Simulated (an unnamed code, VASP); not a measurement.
**Cross-check of C (undercooled, nearly rigid carbon at 4800 K) between VASP and the unnamed code**

Aim: how closely do two programs agree when they are given the same cell, functional and k mesh? Of the first pair: The structure shown is the start of the unnamed-code relaxation below; VASP solves that cell, so the two are compared at the walk's first step.

Calculated with the unnamed code; plane waves, with VASP 6.6.1 beside it; PBE.

## 1. The starting structure

The cell holds 160 atoms: 160 C. Cell: a = 11.435 Å, b = 11.742 Å, c = 11.616 Å, α = 91.2°, β = 90.6°, γ = 90.1°. As first built, before any earlier steps moved the atoms or strained the cell (in the runner's words): 160 atoms (160 C) placed at random at 1.8 g/cm^3, melted at 5500 K for 10 ps at fixed volume with the LCBOP (Los and Fasolino, Phys. Rev. B 68, 024107 (2003)). Snapshot at the end of a hold of 5 ps at 4800 K and fixed volume.

## 2. The unnamed code: relaxation, PBE

The unnamed code runs on its default PAW (the set named soft_2) files.

The two programs are compared at the cell with which this relaxation starts, whose forces are those of its first step.

Contents of input.yaml:

```yaml
crystal:
  lattice:
    - [11.43494, -0.01558, -0.05873]
    - [-0.01251, 11.74143, -0.12352]
    - [-0.05997, -0.12411, 11.61486]
  atoms:
    - { symbol: C, position: [0.6393, 0.89676, 0.49391] }
    - { symbol: C, position: [0.8692, 0.64583, 0.77905] }
    - { symbol: C, position: [0.39542, 0.31043, 0.05777] }
    - { symbol: C, position: [0.18866, 0.27131, 0.3392] }
    - { symbol: C, position: [0.9721, 0.75899, 0.19962] }
    - { symbol: C, position: [0.78276, 0.02394, 0.55768] }
    - { symbol: C, position: [0.90131, 0.13693, 0.27394] }
    - { symbol: C, position: [0.49136, 0.42977, 0.69078] }
    - { symbol: C, position: [0.79657, 0.16356, 0.84952] }
    - { symbol: C, position: [0.02348, 0.30734, 0.22886] }
    - { symbol: C, position: [0.83926, 0.76547, 0.8136] }
    - { symbol: C, position: [0.81878, 0.93125, 0.28457] }
    - { symbol: C, position: [0.02053, 0.2481, 0.86436] }
    - { symbol: C, position: [0.20517, 0.03051, 0.46835] }
    - { symbol: C, position: [0.16759, 0.55495, 0.19744] }
    - { symbol: C, position: [0.58423, 0.13806, 0.17175] }
    - { symbol: C, position: [0.24504, 0.56825, 0.9674] }
    - { symbol: C, position: [0.24538, 0.30106, 0.88968] }
    - { symbol: C, position: [0.31354, 0.11519, 0.05251] }
    - { symbol: C, position: [0.31724, 0.97314, 0.85291] }
    - { symbol: C, position: [0.14786, 0.59016, 0.50293] }
    - { symbol: C, position: [0.08027, 0.32731, 0.34176] }
    - { symbol: C, position: [0.92714, 0.57109, 0.50777] }
    - { symbol: C, position: [0.08878, 0.7884, 0.38336] }
    - { symbol: C, position: [0.84743, 0.83423, 0.05601] }
    - { symbol: C, position: [0.98944, 0.36597, 0.85396] }
    - { symbol: C, position: [0.25958, 0.29671, 0.44356] }
    - { symbol: C, position: [0.53045, 0.90375, 0.97067] }
    - { symbol: C, position: [0.8027, 0.23037, 0.64838] }
    - { symbol: C, position: [0.42743, 0.93915, 0.04532] }
[... 124 atom lines left out ...]
    - { symbol: C, position: [0.50896, 0.4688, 0.99962] }
    - { symbol: C, position: [0.28893, 0.86638, 0.34375] }
    - { symbol: C, position: [0.15056, 0.23044, 0.85169] }
    - { symbol: C, position: [0.73653, 0.78237, 0.88427] }
    - { symbol: C, position: [0.48139, 0.73159, 0.69936] }
    - { symbol: C, position: [0.67669, 0.56834, 0.73715] }
kpoints:
  mp_grid: { grid: [1, 1, 1] }
hamiltonian:
  xc: pbe
scf:
  occupations: { method: fermi_dirac, width: 0.05 }
output:
  forces: true
  eigenvalues: true
  stress: true
relax:
  f_tol: 0.05
  max_steps: 70
```

The run is started by

```sh
> dft run input.yaml --threads 4 --pin off --max-ram 8192MiB --backend cpu --events-out ev --progress --plain --runs-dir out
```

Numbers of over 12 decimals in the logs are rounded to 6 here.

Output:

```text
Warning: output.stress: scf.convergence.dr2_threshold = 1e-7 eV (the SCF's general default) is looser than the 1.08e-8 eV advised for a printed stress (1e-10 eV for each atom of the cell: 160, of which 108 are counted). What an SCF threshold leaves in a stress goes as its square root, and in the free energy as the threshold itself, and one threshold admits the most on a small cell: [figures from the program's tests c [...]
Engine: dft, x86_64-unknown-linux-gnu
Pseudopotentials: kind: paw
Pseudopotential: C, paw, valence charge 4, recommended cutoff 420 eV (normal), C.paw
Functional definition: PBE
  parameter kappa = 0.804
  parameter beta = 0.066725
  exchange = pbe_x(kappa = kappa, mu = beta*pi^2/3)
  correlation = pbe_c(beta = beta)
Crystal: 160 atoms, lattice volume = 1559.222 Å³
Basis set: ecut = 420 eV, 30499 PW (Γ), exchange–correlation on 160×160×160 points (8 copies of the dense FFT grid, shifted against one another)
Bands: 480, of which v1, the nominal top of the filled ones, is band 320 counted from 1 (319 counted from 0)
Symmetry: 1 space group operations
Space group: P1 (ITA 1), of the structure as read, at distance tolerance 1.2e-4 Å
k-points: 1
Non-local potential: C, projectors of the file, l = 0: 2, l = 1: 2, l = 2: 1
PAW form: soft (Blöchl's): semilocal exchange-correlation on the pseudo side does not see the compensation charge
PAW one-centre angular grid: C, 110 points (default); XC on 64 Gauss nodes
Initial density: superposition of atomic densities (neutral atoms: chi_scale 0, normalization atom), corrected by the library's trained network
Initial wavefunctions: pseudopotential atomic-orbital guess
Functional: x = pbe(κ = 0.804, μ = 0.219515), c = pbe(β = 0.066725)
SCF iter   1: F=—  HF=-40015.752538 eV  |F-HF|=—  |Δ(HF+E_count)|=         —  Δρ=1.51e-2  dr2=7.25e0  ethr=1.77e-3  ⟨swp⟩=6.0  Hψ=2128  notcnv=0  defer=104
preconditioner: auto → LDOS  [insulator: Δε(μ)=0.276 eV  Ē_g=14.144 eV  σ=0.050 eV  W_gap=0.88  n_scr=344 (ndim 8)  ℏωp=23.8 eV  f_vac=0.120  D(μ)=5.10/eV (n_scr^D=16)  ε∞_Penn≈3.8  β→1.0]
SCF iter   2: F=—  HF=-40016.591041 eV  |F-HF|=—  |Δ(HF+E_count)|=   8.39e-1  Δρ=1.84e-2  dr2=1.82e1  ethr=1.13e-3  ⟨swp⟩=2.0  Hψ=780  notcnv=0  defer=136  recentre
SCF iter   3: F=—  HF=-40014.812498 eV  |F-HF|=—  |Δ(HF+E_count)|=    1.78e0  Δρ=6.10e-3  dr2=1.33e0  ethr=1.13e-3  ⟨swp⟩=4.0  Hψ=581  notcnv=0  defer=136
SCF iter   4: F=—  HF=-40014.681144 eV  |F-HF|=—  |Δ(HF+E_count)|=   1.31e-1  Δρ=1.40e-3  dr2=6.49e-2  ethr=2.08e-4  ⟨swp⟩=1.0  Hψ=552  notcnv=0  defer=136
SCF iter   5: F=—  HF=-40014.671335 eV  |F-HF|=—  |Δ(HF+E_count)|=   9.81e-3  Δρ=5.43e-4  dr2=7.17e-3  ethr=1.01e-5  ⟨swp⟩=2.0  Hψ=593  notcnv=0  defer=136
SCF iter   6: F=—  HF=-40014.671350 eV  |F-HF|=—  |Δ(HF+E_count)|=   1.45e-5  Δρ=3.16e-4  dr2=2.54e-3  ethr=1.12e-6  ⟨swp⟩=2.0  Hψ=599  notcnv=0  defer=136
SCF iter   7: F=—  HF=-40014.671236 eV  |F-HF|=—  |Δ(HF+E_count)|=   1.14e-4  Δρ=1.62e-4  dr2=6.61e-4  ethr=3.97e-7  ⟨swp⟩=2.0  Hψ=440  notcnv=0  defer=136
SCF iter   8: F=—  HF=-40014.671213 eV  |F-HF|=—  |Δ(HF+E_count)|=   2.32e-5  Δρ=7.46e-5  dr2=1.19e-4  ethr=1.03e-7  ⟨swp⟩=3.0  Hψ=714  notcnv=0  defer=136
SCF iter   9: F=-40014.671182 eV  HF=-40014.671209 eV  |F-HF|=2.63e-5  |Δ(HF+E_count)|=   4.26e-6  Δρ=3.87e-5  dr2=3.55e-5  ethr=9.77e-9  ⟨swp⟩=20.0  Hψ=2933  notcnv=0
SCF 1 converged in 9 iterations: F = -40014.671182 eV  dr2 = 3.55e-5
  greatest PAW one-centre occupation: 0.712 electrons in one spin orbital (limit 2), on the C atom at site 94 (counted from 0), in its partial waves of l = 0
relax step   1: F+E_penalty+E_count = -40014.67118226 eV  Δ(F+E_penalty+E_count) = +0.000e0 eV  max|allowed force component| = 6.377e-1 eV/Å  Δτ_max = 0.0000 Å  (9 SCF iters, dr2 threshold 6.25e-5 eV, accepted)
Initial density: handed on by an earlier stage of this run
Initial wavefunctions: those handed on with the density
iter 1 solved again at ethr=3.46e-5 eV; its pass at ethr=3.10e-3 eV (dr2=2.22e-1 eV) is discarded
[...]
- { symbol: C, position: [0.459473, 0.596219, 0.230806] }
    - { symbol: C, position: [0.194192, 0.125033, 0.543066] }
    - { symbol: C, position: [0.377280, 0.739103, 0.090516] }
    - { symbol: C, position: [0.486466, 0.393762, 0.094147] }
    - { symbol: C, position: [0.722132, 0.865147, 0.233666] }
    - { symbol: C, position: [0.034174, 0.634244, 0.505727] }
    - { symbol: C, position: [0.029610, 0.836242, 0.591963] }
    - { symbol: C, position: [0.098918, 0.353530, 0.139481] }
    - { symbol: C, position: [0.146809, 0.467585, 0.126380] }
    - { symbol: C, position: [0.754912, 0.741809, 0.217004] }
    - { symbol: C, position: [0.811838, 0.755374, 0.558349] }
    - { symbol: C, position: [0.544200, 0.409879, 0.210815] }
    - { symbol: C, position: [0.185407, 0.805457, 0.313544] }
    - { symbol: C, position: [0.860673, 0.759540, 0.145812] }
    - { symbol: C, position: [0.052960, 0.415773, 0.426852] }
    - { symbol: C, position: [0.047323, 0.036894, 0.646968] }
    - { symbol: C, position: [0.392153, 0.875582, 0.277280] }
    - { symbol: C, position: [0.258575, 0.402826, 0.483789] }
    - { symbol: C, position: [0.068746, 0.751565, 0.134480] }
    - { symbol: C, position: [0.637307, 0.885195, 0.042183] }
    - { symbol: C, position: [0.268320, 0.821690, 0.105329] }
    - { symbol: C, position: [0.639992, 0.595495, 0.856365] }
    - { symbol: C, position: [0.221155, 0.900069, 0.016725] }
    - { symbol: C, position: [0.514086, 0.768609, 0.913548] }
[...]
- { symbol: C, position: [0.562132, 0.520929, 0.915517] }
    - { symbol: C, position: [0.317817, 0.990028, 0.987260] }
    - { symbol: C, position: [0.510174, 0.466362, 0.999491] }
    - { symbol: C, position: [0.289514, 0.865394, 0.344097] }
    - { symbol: C, position: [0.150811, 0.231169, 0.851871] }
    - { symbol: C, position: [0.736370, 0.781321, 0.884308] }
    - { symbol: C, position: [0.482426, 0.728972, 0.699120] }
    - { symbol: C, position: [0.678649, 0.565972, 0.738852] }
```

The job ended after 77 s (4 threads of Intel Xeon 6975P-C (Granite Rapids), shared host; peak memory 2.3 GiB).

## 3. VASP: single point, PBE, start cell, pair 1

The same cell, functional, mesh and smearing now go to VASP, with its own data sets.

Lines of VASP's logs that name or quote its potential files are left out.

Contents of INCAR:

```
SYSTEM = C
PREC = Accurate
ENCUT = 520
EDIFF = 1E-06
NELM = 120
ISMEAR = -1
SIGMA = 0.05
LREAL = Auto
ALGO = Normal
GGA = PE
NBANDS = 432
LORBIT = 11
LWAVE = .FALSE.
LCHARG = .FALSE.
ISIF = 2
LASPH = .TRUE.
GGA_COMPAT = .FALSE.
EFERMI = MIDGAP
```

Contents of POSCAR:

```
C
1.0
   11.4349400000     -0.0155800000     -0.0587300000
   -0.0125100000     11.7414300000     -0.1235200000
   -0.0599700000     -0.1241100000     11.6148600000
C
160
Direct
    0.6392983576      0.8967612664      0.4939115878
    0.8692042754      0.6458267618      0.7790469182
    0.3954238388      0.3104332520      0.0577680624
    0.1886617720      0.2713074812      0.3392027115
    0.9720965813      0.7589893159      0.1996185570
    0.7827625978      0.0239415993      0.5576760214
    0.9013113336      0.1369288777      0.2739376514
    0.4913626678      0.4297677926      0.6907825533
    0.7965666650      0.1635614020      0.8495225482
    0.0234779831      0.3073364334      0.2288569176
    0.8392582397      0.7654733232      0.8135992084
    0.8187813344      0.9312472431      0.2845677595
    0.0205282766      0.2481040113      0.8643626727
    0.2051666745      0.0305093500      0.4683498513
    0.1675900934      0.5549507020      0.1974358776
    0.5842293042      0.1380597015      0.1717510948
    0.2450405183      0.5682511740      0.9673970771
    0.2453812856      0.3010571208      0.8896790679
    0.3135381819      0.1151906057      0.0525139727
    0.3172402356      0.9731435869      0.8529103420
    0.1478576810      0.5901600116      0.5029316106
    0.0802706639      0.3273082557      0.3417642065
    0.9271404418      0.5710858330      0.5077712069
    0.0887764282      0.7884016008      0.3833621073
    0.8474285793      0.8342300697      0.0560070099
    0.9894402765      0.3659690797      0.8539590084
    0.2595826623      0.2967095669      0.4435606504
    0.5304458921      0.9037514234      0.9706689933
    0.8027033853      0.2303702429      0.6483761408
    0.4274326529      0.9391517300      0.0453218671
[... 124 atom lines left out ...]
    0.5089586528      0.4688008097      0.9996157868
    0.2889261337      0.8663820357      0.3437479350
    0.1505612484      0.2304361121      0.8516939447
    0.7365335730      0.7823682621      0.8842719365
    0.4813923498      0.7315886853      0.6993573756
    0.6766906587      0.5683405731      0.7371542550
```

Contents of KPOINTS:

```
Automatic mesh
0
Gamma
1 1 1
0 0 0
```

PAW data sets: C (PBE family, release 64).

The run is started by

```sh
> export OMP_NUM_THREADS=4
> mpirun -np 1 vasp_gam
```

Output:

```text
[banner, memory and clock lines left out]
running    1 mpi-ranks, on    1 nodes
[...]
Offloading initialized ...    1 GPUs detected
[...]
LDA part: xc-table for (Slater+PW92), standard interpolation
 POSCAR, INCAR and KPOINTS ok, starting setup
[...]
entering main loop
       N       E                     dE             d eps       ncg     rms          rms(c)
DAV:   1     0.462340810511E+04    0.46234E+04   -0.36685E+05   864   0.146E+03
DAV:   2    -0.959261392130E+03   -0.55827E+04   -0.52600E+04  1088   0.337E+02
DAV:   3    -0.141121785090E+04   -0.45196E+03   -0.43827E+03  1040   0.956E+01
DAV:   4    -0.142592859417E+04   -0.14711E+02   -0.14573E+02  1072   0.182E+01
[...]
DAV:  19    -0.134018989380E+04    0.41752E-05   -0.27007E-05   928   0.913E-03    0.738E-03
DAV:  20    -0.134018989188E+04    0.19228E-05   -0.69657E-06   920   0.457E-03    0.393E-03
DAV:  21    -0.134018989131E+04    0.56722E-06   -0.10922E-06   680   0.209E-03
   1 F= -.13401899E+04 E0= -.13401214E+04  d E =-.136979E+00
```

OUTCAR, selected parts (step 3):

```text
  FREE ENERGIE OF THE ION-ELECTRON SYSTEM (eV)
  ---------------------------------------------------
  free  energy   TOTEN  =     -1340.1898913136 eV

  energy  without entropy=    -1340.0529122201  energy(sigma->0) =    -1340.12140177
```

The run ends at a pressure of 0.26 GPa, with forces up to 0.80 eV/Å.

## 4. Comparison

Known differences besides the potentials themselves: the cutoff is 420 eV in the unnamed code and 520 eV in VASP (PREC = Accurate, projectors in real space). Total energies have different zeros and are not compared.

Forces on 10 of the 160 atoms, those with the largest forces and the largest differences (eV/Å; atoms numbered as in POSCAR):

| atom | unnamed code x, y, z | VASP x, y, z |
| --- | --- | --- |
| C6 | -0.338, 0.391, -0.218 | -0.368, 0.399, -0.236 |
| C14 | -0.299, 0.638, 0.269 | -0.318, 0.675, 0.293 |
| C39 | -0.104, 0.040, -0.076 | -0.038, 0.017, -0.073 |
| C41 | -0.381, 0.536, 0.003 | -0.395, 0.533, 0.005 |
| C44 | 0.295, -0.553, -0.265 | 0.309, -0.589, -0.284 |
| C45 | -0.175, -0.510, -0.183 | -0.167, -0.501, -0.166 |
| C61 | -0.339, 0.426, 0.169 | -0.372, 0.448, 0.172 |
| C135 | 0.393, -0.443, -0.140 | 0.398, -0.459, -0.135 |
| C144 | -0.173, 0.052, -0.099 | -0.241, 0.040, -0.143 |
| C153 | 0.018, -0.014, -0.026 | 0.093, 0.024, -0.049 |

The forces differ by 18 meV/Å r.m.s., which is 10.5 % of the r.m.s. force of 0.170 eV/Å (both taken over all components).

## 5. The unnamed code: relaxation, PBE

This run makes the geometry at which the two programs are then compared.

The structure compared here is the end of the unnamed-code relaxation.

This is the run of step 2 again, met here at its other cell.

## 6. VASP: single point, PBE, relaxed atoms in a fixed cell, pair 2

The same cell, functional, mesh and smearing now go to VASP, with its own data sets.

Edit INCAR of step 3 so:

```diff
@@ -2,3 +2,3 @@
 PREC = Accurate
-ENCUT = 520
+ENCUT = 600
 EDIFF = 1E-06
```

Contents of POSCAR:

```
C
1.0
   11.4349400000     -0.0155800000     -0.0587300000
   -0.0125100000     11.7414300000     -0.1235200000
   -0.0599700000     -0.1241100000     11.6148600000
C
160
Direct
    0.6382100000      0.8970000000      0.4950800000
    0.8695800000      0.6466700000      0.7794100000
    0.3952200000      0.3101400000      0.0577200000
    0.1872200000      0.2690000000      0.3371700000
    0.9733200000      0.7596000000      0.2007000000
    0.7812500000      0.0243000000      0.5571600000
    0.9024600000      0.1363400000      0.2725200000
    0.4917800000      0.4305900000      0.6911700000
    0.7955700000      0.1661800000      0.8489100000
    0.0222100000      0.3076900000      0.2270400000
    0.8384700000      0.7666800000      0.8128500000
    0.8183200000      0.9319900000      0.2849300000
    0.0201900000      0.2486900000      0.8649600000
    0.2043700000      0.0306100000      0.4682300000
    0.1691900000      0.5558100000      0.1982600000
    0.5832300000      0.1380900000      0.1723900000
    0.2461700000      0.5690200000      0.9683100000
    0.2450600000      0.3018400000      0.8893500000
    0.3139800000      0.1154000000      0.0504400000
    0.3168200000      0.9720400000      0.8520200000
    0.1486300000      0.5886100000      0.5025900000
    0.0791000000      0.3267400000      0.3402400000
    0.9284600000      0.5713400000      0.5097400000
    0.0900900000      0.7880000000      0.3843600000
    0.8475300000      0.8329200000      0.0562400000
    0.9888300000      0.3669600000      0.8558600000
    0.2589100000      0.2937100000      0.4406900000
    0.5301600000      0.9034200000      0.9708500000
    0.7998300000      0.2320200000      0.6471100000
    0.4263200000      0.9382200000      0.0450300000
[... 124 atom lines left out ...]
    0.5101700000      0.4663600000      0.9994900000
    0.2895100000      0.8653900000      0.3441000000
    0.1508100000      0.2311700000      0.8518700000
    0.7363700000      0.7813200000      0.8843100000
    0.4824300000      0.7289700000      0.6991200000
    0.6786500000      0.5659700000      0.7388500000
```

KPOINTS is that of step 3.

Output:

```text
[... set-up lines as in an earlier step ...]
 entering main loop
       N       E                     dE             d eps       ncg     rms          rms(c)
DAV:   1     0.497693645977E+04    0.49769E+04   -0.39719E+05   864   0.163E+03
DAV:   2    -0.922024672304E+03   -0.58990E+04   -0.55531E+04  1096   0.354E+02
DAV:   3    -0.141075984808E+04   -0.48874E+03   -0.47440E+03  1048   0.100E+02
DAV:   4    -0.142587736966E+04   -0.15118E+02   -0.14982E+02  1040   0.188E+01
[...]
DAV:  19    -0.134067199558E+04    0.18307E-05   -0.26743E-05   944   0.944E-03    0.838E-03
DAV:  20    -0.134067199354E+04    0.20352E-05   -0.76141E-06   904   0.486E-03    0.476E-03
DAV:  21    -0.134067199285E+04    0.69208E-06   -0.21406E-06   672   0.264E-03
   1 F= -.13406720E+04 E0= -.13406013E+04  d E =-.141476E+00
```

OUTCAR, selected parts (step 6):

```text
  FREE ENERGIE OF THE ION-ELECTRON SYSTEM (eV)
  ---------------------------------------------------
  free  energy   TOTEN  =     -1340.6719928507 eV

  energy  without entropy=    -1340.5305164482  energy(sigma->0) =    -1340.60125465
```

The run ends at a pressure of -0.30 GPa, with forces up to 0.080 eV/Å.

## 7. Differences

What differs besides the data sets and the points named for the pairs above, as far as they apply: the cutoff is 420 eV in the unnamed code and 600 eV in VASP (PREC = Accurate, projectors in real space). Total energies have different zeros and are not compared.

Compared:

| quantity | unnamed code | VASP | difference |
| --- | --- | --- | --- |
| pressure (GPa) | -0.28 | -0.30 | +0.02 |
| gap on the k mesh (eV) | 0.114 | 0.114 | 0.000 |

The largest component of a force difference here is 75 meV/Å. A gap on the mesh is an upper bound, since the band edges may lie between its points.

## 8. Summary of results

| Property | Result |
| --- | --- |
| r.m.s. force difference (single point, PBE, start cell, pair 1) | 18 meV/Å |
| r.m.s. force difference (single point, PBE, relaxed atoms in a fixed cell, pair 2) | 17 meV/Å |

In words: The r.m.s. force difference is 18 meV/Å (single point, PBE, start cell, pair 1), beyond the 12 meV/Å picked in this series as the mark of a large difference. What causes the difference of the single point, PBE, start cell, pair 1 pair stays open here. What causes the difference of the single point, PBE, relaxed atoms in a fixed cell, pair 2 pair stays open here. Such differences can come from data sets, numerical settings and the points named under the comparisons, not from the functional's error against experiment.

[Lines on the potential files, build, host, timing and source positions are cut from VASP's logs without a mark.]

[Logs are printed without paths, hosts, clocks, repeated set-up lines and the standing remarks that a program may print on its own settings, such as how far it seeks lower states.]

[Hosts, paths, dates, database ids (printed as entryN), source tags and the programs' standing remarks are cut or masked in the printed files.]

[VASP runs that did not converge can be left out without a line of their own.]
